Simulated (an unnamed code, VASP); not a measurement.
# Si2Ni: VASP beside the unnamed code, part 2 of 2

One calculation is typed for both programs; each brings its own data sets. How far apart do they land? The cell is taken from a series of runs on this material, whose earlier steps may have relaxed, scaled, displaced or heated it; both programs get it as it stands.

VASP 6.6.1 and the unnamed code.

So far: Set-up; VASP: zone-centre phonons, PBEsol.

## (3) the unnamed code: zone-centre phonons, PBEsol

Level of this step: the unnamed code beside VASP: Kohn-Sham DFT, plane waves, PBEsol (unnamed code).

The unnamed code runs on its PAW soft_1 files.

The same cell, functional, mesh and smearing now go to the unnamed code, which takes its cutoff from its data sets.

input.yaml reads:

```yaml
crystal:
  lattice:
    - [0.0, 2.6524687364, 2.8025854503]
    - [2.6524687364, 0.0, 2.8025854503]
    - [2.6524687364, 2.6524687364, 0.0]
  atoms:
    - { symbol: Si, position: [0.25, 0.25, 0.25] }
    - { symbol: Si, position: [0.75, 0.75, 0.75] }
    - { symbol: Ni, position: [0.0, 0.0, 0.0] }
kpoints:
  mp_grid: { grid: [16, 16, 16] }
hamiltonian:
  xc: pbesol
  pseudopotentials: { kind: paw, paw: { folder: soft_1 }, xc_functional: pbe }
scf:
  occupations: { method: methfessel_paxton, width: 0.2 }
output:
  eigenvalues: true
phonons:
  method: dfpt
```

Started as:

```console
$ dft run input.yaml --threads 4 --pin off --max-ram 10240MiB --backend cpu --events-out ev --progress --plain --runs-dir out
```

Numbers of over 12 decimals in the logs are rounded to 6 here.

What it wrote:

```text
zone centre: on kpoints.mp_grid the ground state, and the responses unless they are solved on pairs of k-points, stand on 621 of the mesh's 4096 k-points, reduced under 4 symmetry operations, with k and −k counted as one. Each operation leaves every solved displacement unchanged or reverses it
Engine: dft, aarch64-unknown-linux-gnu
Pseudopotentials: kind: paw
Pseudopotential: Si, paw, valence charge 4, recommended cutoff 420 eV (normal), soft_1/Si.paw
Pseudopotential: Ni, paw, valence charge 18, recommended cutoff 420 eV (normal), soft_1/Ni.paw
Functional definition: PBEsol
  exchange = pbesol_x
  correlation = pbesol_c
Crystal: 3 atoms, lattice volume = 39.436 Å³
Basis set: ecut = 420 eV, 781 PW (Γ), exchange–correlation on 54×54×54 points (8 copies of the dense FFT grid, shifted against one another)
Bands: 17, of which v1, the nominal top of the filled ones, is band 13 counted from 1 (12 counted from 0)
Symmetry: 16 space group operations
k-points: 621 of 4096 (irreducible under 4 space group operations, time reversal used)
Non-local potential: Si, projectors of the file, l = 0: 2, l = 1: 2, l = 2: 1
Non-local potential: Ni, projectors of the file, l = 0: 3, l = 1: 2, l = 2: 3, l = 3: 1
PAW form: soft (Blöchl's): semilocal exchange-correlation on the pseudo side does not see the compensation charge
PAW frozen core: Si, regenerated for the run's functional, and the local potential with it (the file was generated under x = pbe(κ = 0.804, μ = 0.219515), c = pbe(β = 0.066725))
PAW frozen core: Ni, regenerated for the run's functional, and the local potential with it (the file was generated under x = pbe(κ = 0.804, μ = 0.219515), c = pbe(β = 0.066725))
PAW one-centre angular grid: Si, 110 points (default); XC on 64 Gauss nodes
PAW one-centre angular grid: Ni, 590 points (default); XC on 64 Gauss nodes
Initial density: superposition of atomic densities (chi_scale 0.1, normalization cell, long waves kept (reshape's long-wave potential 0.00 eV rms))
Initial wavefunctions: pseudopotential atomic-orbital guess
Functional: x = pbesol(κ = 0.804, μ = 0.123457), c = pbesol(β = 0.046)
SCF iter   1: F=—  HF=-7050.171306 eV  |F-HF|=—  |Δ(HF+E_count)|=         —  Δρ=8.53e-2  dr2=3.80e0  ethr=3.10e-3  ⟨swp⟩=5.4  Hψ=53744  notcnv=0
preconditioner: auto → Kerker (q_TF=auto, 2.545 Å⁻¹)  [metal: Δε(μ)=0.005 eV  Ē_g=8.829 eV  σ=0.200 eV  W_gap=0.02  n_scr=14 (ndim 8)  ℏωp=25.1 eV  f_vac=0.000  D(μ)=0.70/eV (n_scr^D=0)]
SCF iter   2: F=—  HF=-7049.655006 eV  |F-HF|=—  |Δ(HF+E_count)|=   5.16e-1  S|Δr|=    0.00e0  Δρ=3.89e-2  dr2=1.07e0  ethr=3.10e-3  ⟨swp⟩=2.5  Hψ=19339  notcnv=0  defer=12
SCF iter   3: F=—  HF=-7049.346574 eV  |F-HF|=—  |Δ(HF+E_count)|=   3.08e-1  S|Δr|=    0.00e0  Δρ=2.31e-2  dr2=2.28e-1  ethr=3.10e-3  ⟨swp⟩=2.9  Hψ=20204  notcnv=0  defer=12
SCF iter   4: F=—  HF=-7049.311495 eV  |F-HF|=—  |Δ(HF+E_count)|=   3.51e-2  S|Δr|=    0.00e0  Δρ=9.66e-3  dr2=2.74e-2  ethr=8.76e-4  ⟨swp⟩=2.0  Hψ=17549  notcnv=0  defer=11
SCF iter   5: F=—  HF=-7049.311035 eV  |F-HF|=—  |Δ(HF+E_count)|=   4.60e-4  S|Δr|=    0.00e0  Δρ=4.67e-3  dr2=7.84e-3  ethr=1.05e-4  ⟨swp⟩=2.3  Hψ=14920  notcnv=0  defer=10
SCF iter   6: F=—  HF=-7049.310601 eV  |F-HF|=—  |Δ(HF+E_count)|=   4.34e-4  S|Δr|=    0.00e0  Δρ=2.25e-3  dr2=1.95e-3  ethr=3.02e-5  ⟨swp⟩=1.0  Hψ=10547  notcnv=0  defer=10
SCF iter   7: F=—  HF=-7049.310416 eV  |F-HF|=—  |Δ(HF+E_count)|=   1.85e-4  S|Δr|=    0.00e0  Δρ=3.38e-4  dr2=4.94e-5  ethr=7.49e-6  ⟨swp⟩=1.0  Hψ=10634  notcnv=0  defer=10
SCF iter   8: F=—  HF=-7049.310417 eV  |F-HF|=—  |Δ(HF+E_count)|=   4.89e-7  S|Δr|=    0.00e0  Δρ=2.81e-5  dr2=3.79e-7  ethr=1.90e-7  ⟨swp⟩=2.5  Hψ=15700  notcnv=0  defer=10
SCF iter   9: F=—  HF=-7049.310429 eV  |F-HF|=—  |Δ(HF+E_count)|=   1.25e-5  S|Δr|=    0.00e0  Δρ=6.69e-6  dr2=1.60e-8  ethr=1.46e-9  ⟨swp⟩=2.0  Hψ=15776  notcnv=0  defer=10
SCF iter  10: F=—  HF=-7049.310429 eV  |F-HF|=—  |Δ(HF+E_count)|=   1.35e-9  S|Δr|=    0.00e0  Δρ=8.72e-7  dr2=1.81e-10  ethr=6.14e-11  ⟨swp⟩=2.2  Hψ=17632  notcnv=0  defer=10
SCF iter  11: F=—  HF=-7049.310429 eV  |F-HF|=—  |Δ(HF+E_count)|=  1.73e-11  S|Δr|=    0.00e0  Δρ=3.08e-7  dr2=3.73e-11  ethr=1.00e-12  ⟨swp⟩=2.2  Hψ=16682  notcnv=0  defer=10
SCF iter  12: F=-7049.310429 eV  HF=-7049.310429 eV  |F-HF|=0.00e0  |Δ(HF+E_count)|=  3.64e-12  S|Δr|=    0.00e0  Δρ=7.24e-8  dr2=1.71e-12  ethr=1.00e-12  ⟨swp⟩=5.6  Hψ=45445  notcnv=0
SCF 1 converged in 12 iterations: F = -7049.310429 eV  dr2 = 1.71e-12
  greatest PAW one-centre occupation: 1.000 electrons in one spin orbital (limit 2), on the Ni atom at site 2 (counted from 0), in its partial waves of l = 1
DFPT response loops at Γ: preconditioner auto → Kerker (q_TF=auto, 2.545 Å⁻¹) (partly filled bands, converged f_vac=0.000); β = 1.00, the filter's whole step (`scf.mixing.beta` (0.50) is not read by the response loops under this deck's `scf.mixing.preconditioner`; to damp them name `kerker` or `kerker_dos`, under which they read `scf.mixing.beta`, and type it under 1.00, their step now; both keys bind the ground state too); Broyden in place of MSR1
SCF converged after 12 iterations
Stability not checked: this state was not tested for a lower state beside it, because cold or Methfessel-Paxton smearing, or corrected tetrahedra, fill the levels in a way that the test cannot read (fill_not_monotonic; see scf.lower_state_search)
Free energy (F): -7049.310429 eV
Harris-Foulkes:  -7049.310429 eV  (|F-HF|=0.00e0)
Internal energy: -7049.310831 eV  (E = F + TS)
E sigma→0 (E₀):  -7049.310529 eV
Entropy (-TS):   0.000402 eV (0.134 meV/atom)
Fermi energy:    13.128144 eV
--- Per-component energies (eV) ---
  E_band       = -346.841382
  E_kinetic    = 429.525472
  E_local      = -4203.187698  (includes V_loc(G=0)·N_el)
  E_nonlocal   = -75.340902
  E_hartree    = 2171.884003
  E_xc         = -228.314003
  E_vxc        = -246.791043  (∫ρ·V_xc dr)
  E_paw        = -2614.281835  (= ΣΔE_a)
  E_vpaw       = -594.816213  (= ΣTr[D̂ρ^β])
  E_aug_tail   = 0.000913  (compensation charges beyond the density's cutoff)
  E_ewald      = -2529.857191
  E_core_change = 0.260411  (= ΣΔE_core)
  E_smearing   = 0.000402  (= −TS)
  E_closure    = -0.000000  (closes the sum)
  Σ components = -7049.310429   (vs F -7049.310429, Δ=0.00e0)
--- Band table (eV; the first three rows and the last of 621) ---
  k-point 0: bands = [... 9 lower, 9.6976, 12.8818, 14.6330, 14.6330, 14.8910, 15.3317, 15.5639, 15.5639]
  k-point 1: bands = [... 9 lower, 9.6856, 12.8088, 13.9497, 14.3935, 14.6531, 15.4790, 15.8340, 16.4085]
  k-point 2: bands = [... 9 lower, 9.6543, 12.2416, 13.6910, 13.9721, 14.0278, 15.6853, 16.2365, 16.9148]
  k-point 620: bands = [... 9 lower, 9.4830, 9.4830, 9.5566, 10.0439, 12.9879, 14.6762, 20.8188, 21.6248]
--- Phonons (Γ-DFPT): 4 representative perturbations + reference, on 621 of 4096 k-points (Σ response iterations 12) ---
  k mesh reduced under 4 symmetry operations, with k and −k counted as one. Each operation leaves every solved displacement unchanged or reverses it
  ASR residual: 2.480e-5 → 0.000e0 eV/Å²; symmetrization residual: 1.378e-6 eV/Å²
  ASR residual per site (eV/Å²): 1.01e-5 1.01e-5 2.48e-5
  Γ frequencies (cm⁻¹): 0.00 0.00 0.00 295.75 302.10 302.10 309.69 345.69 345.69
  non-analytic LO–TO correction: not included (Born effective charges unavailable; polar crystals: no LO–TO splitting at Γ)
```

Wall time 43 s (4 threads of Arm Neoverse V2, shared host); peak memory 1.5 GiB.

Reading the cycles: dr2 is the Hartree energy of the density residual (eV), the measure of convergence; HF is the Harris–Foulkes estimate of the energy, which meets the free energy F at convergence.

## (4) Comparison

Known differences besides the potentials themselves: the data sets hold 26 valence electrons in the unnamed code (on its PAW soft_1 files) and 18 in VASP; the cutoff is 420 eV in the unnamed code and 600 eV in VASP; the unnamed code makes its cores anew for this functional, VASP keeps those of its PBE data sets. Total energies have different zeros and are not compared.

The two programs side by side:

```
                  quantity  unnamed  VASP  difference
     optical mode 1 (cm⁻¹)   295.8  295.4     +0.11 %
optical mode 2 to 3 (cm⁻¹)   302.1  302.8     -0.22 %
     optical mode 4 (cm⁻¹)   309.7  310.8     -0.35 %
optical mode 5 to 6 (cm⁻¹)   345.7  346.2     -0.14 %
```

Modes are paired by rising frequency, not by their patterns, so a pair may set unlike modes beside each other; they are those without the splitting of longitudinal modes.

## (5) What came out

```
r.m.s. difference of the optical zone-centre modes, each program's sorted by frequency (zone-centre phonons, PBEsol) : 0.67 cm⁻¹
```

**Reading.** The r.m.s. difference of the optical zone-centre modes, each program's sorted by frequency is 0.67 cm⁻¹ (zone-centre phonons, PBEsol). The data sets hold unlike numbers of valence electrons (26 in the unnamed code and 18 in VASP), so part of the differences may come from the potentials. Such differences can come from data sets, numerical settings and the points named under the comparisons, not from the functional's error against experiment.

[Lines on the potential files, build, host, timing and source positions are cut from VASP's logs without a mark.]

[Logs are printed without paths, hosts, clocks, repeated set-up lines and the standing remarks that a program may print on its own settings, such as how far it seeks lower states.]

[Hosts, paths, dates, database ids (printed as entryN), source tags and the programs' standing remarks are cut or masked in the printed files.]

[VASP runs that did not converge can be left out without a line of their own.]
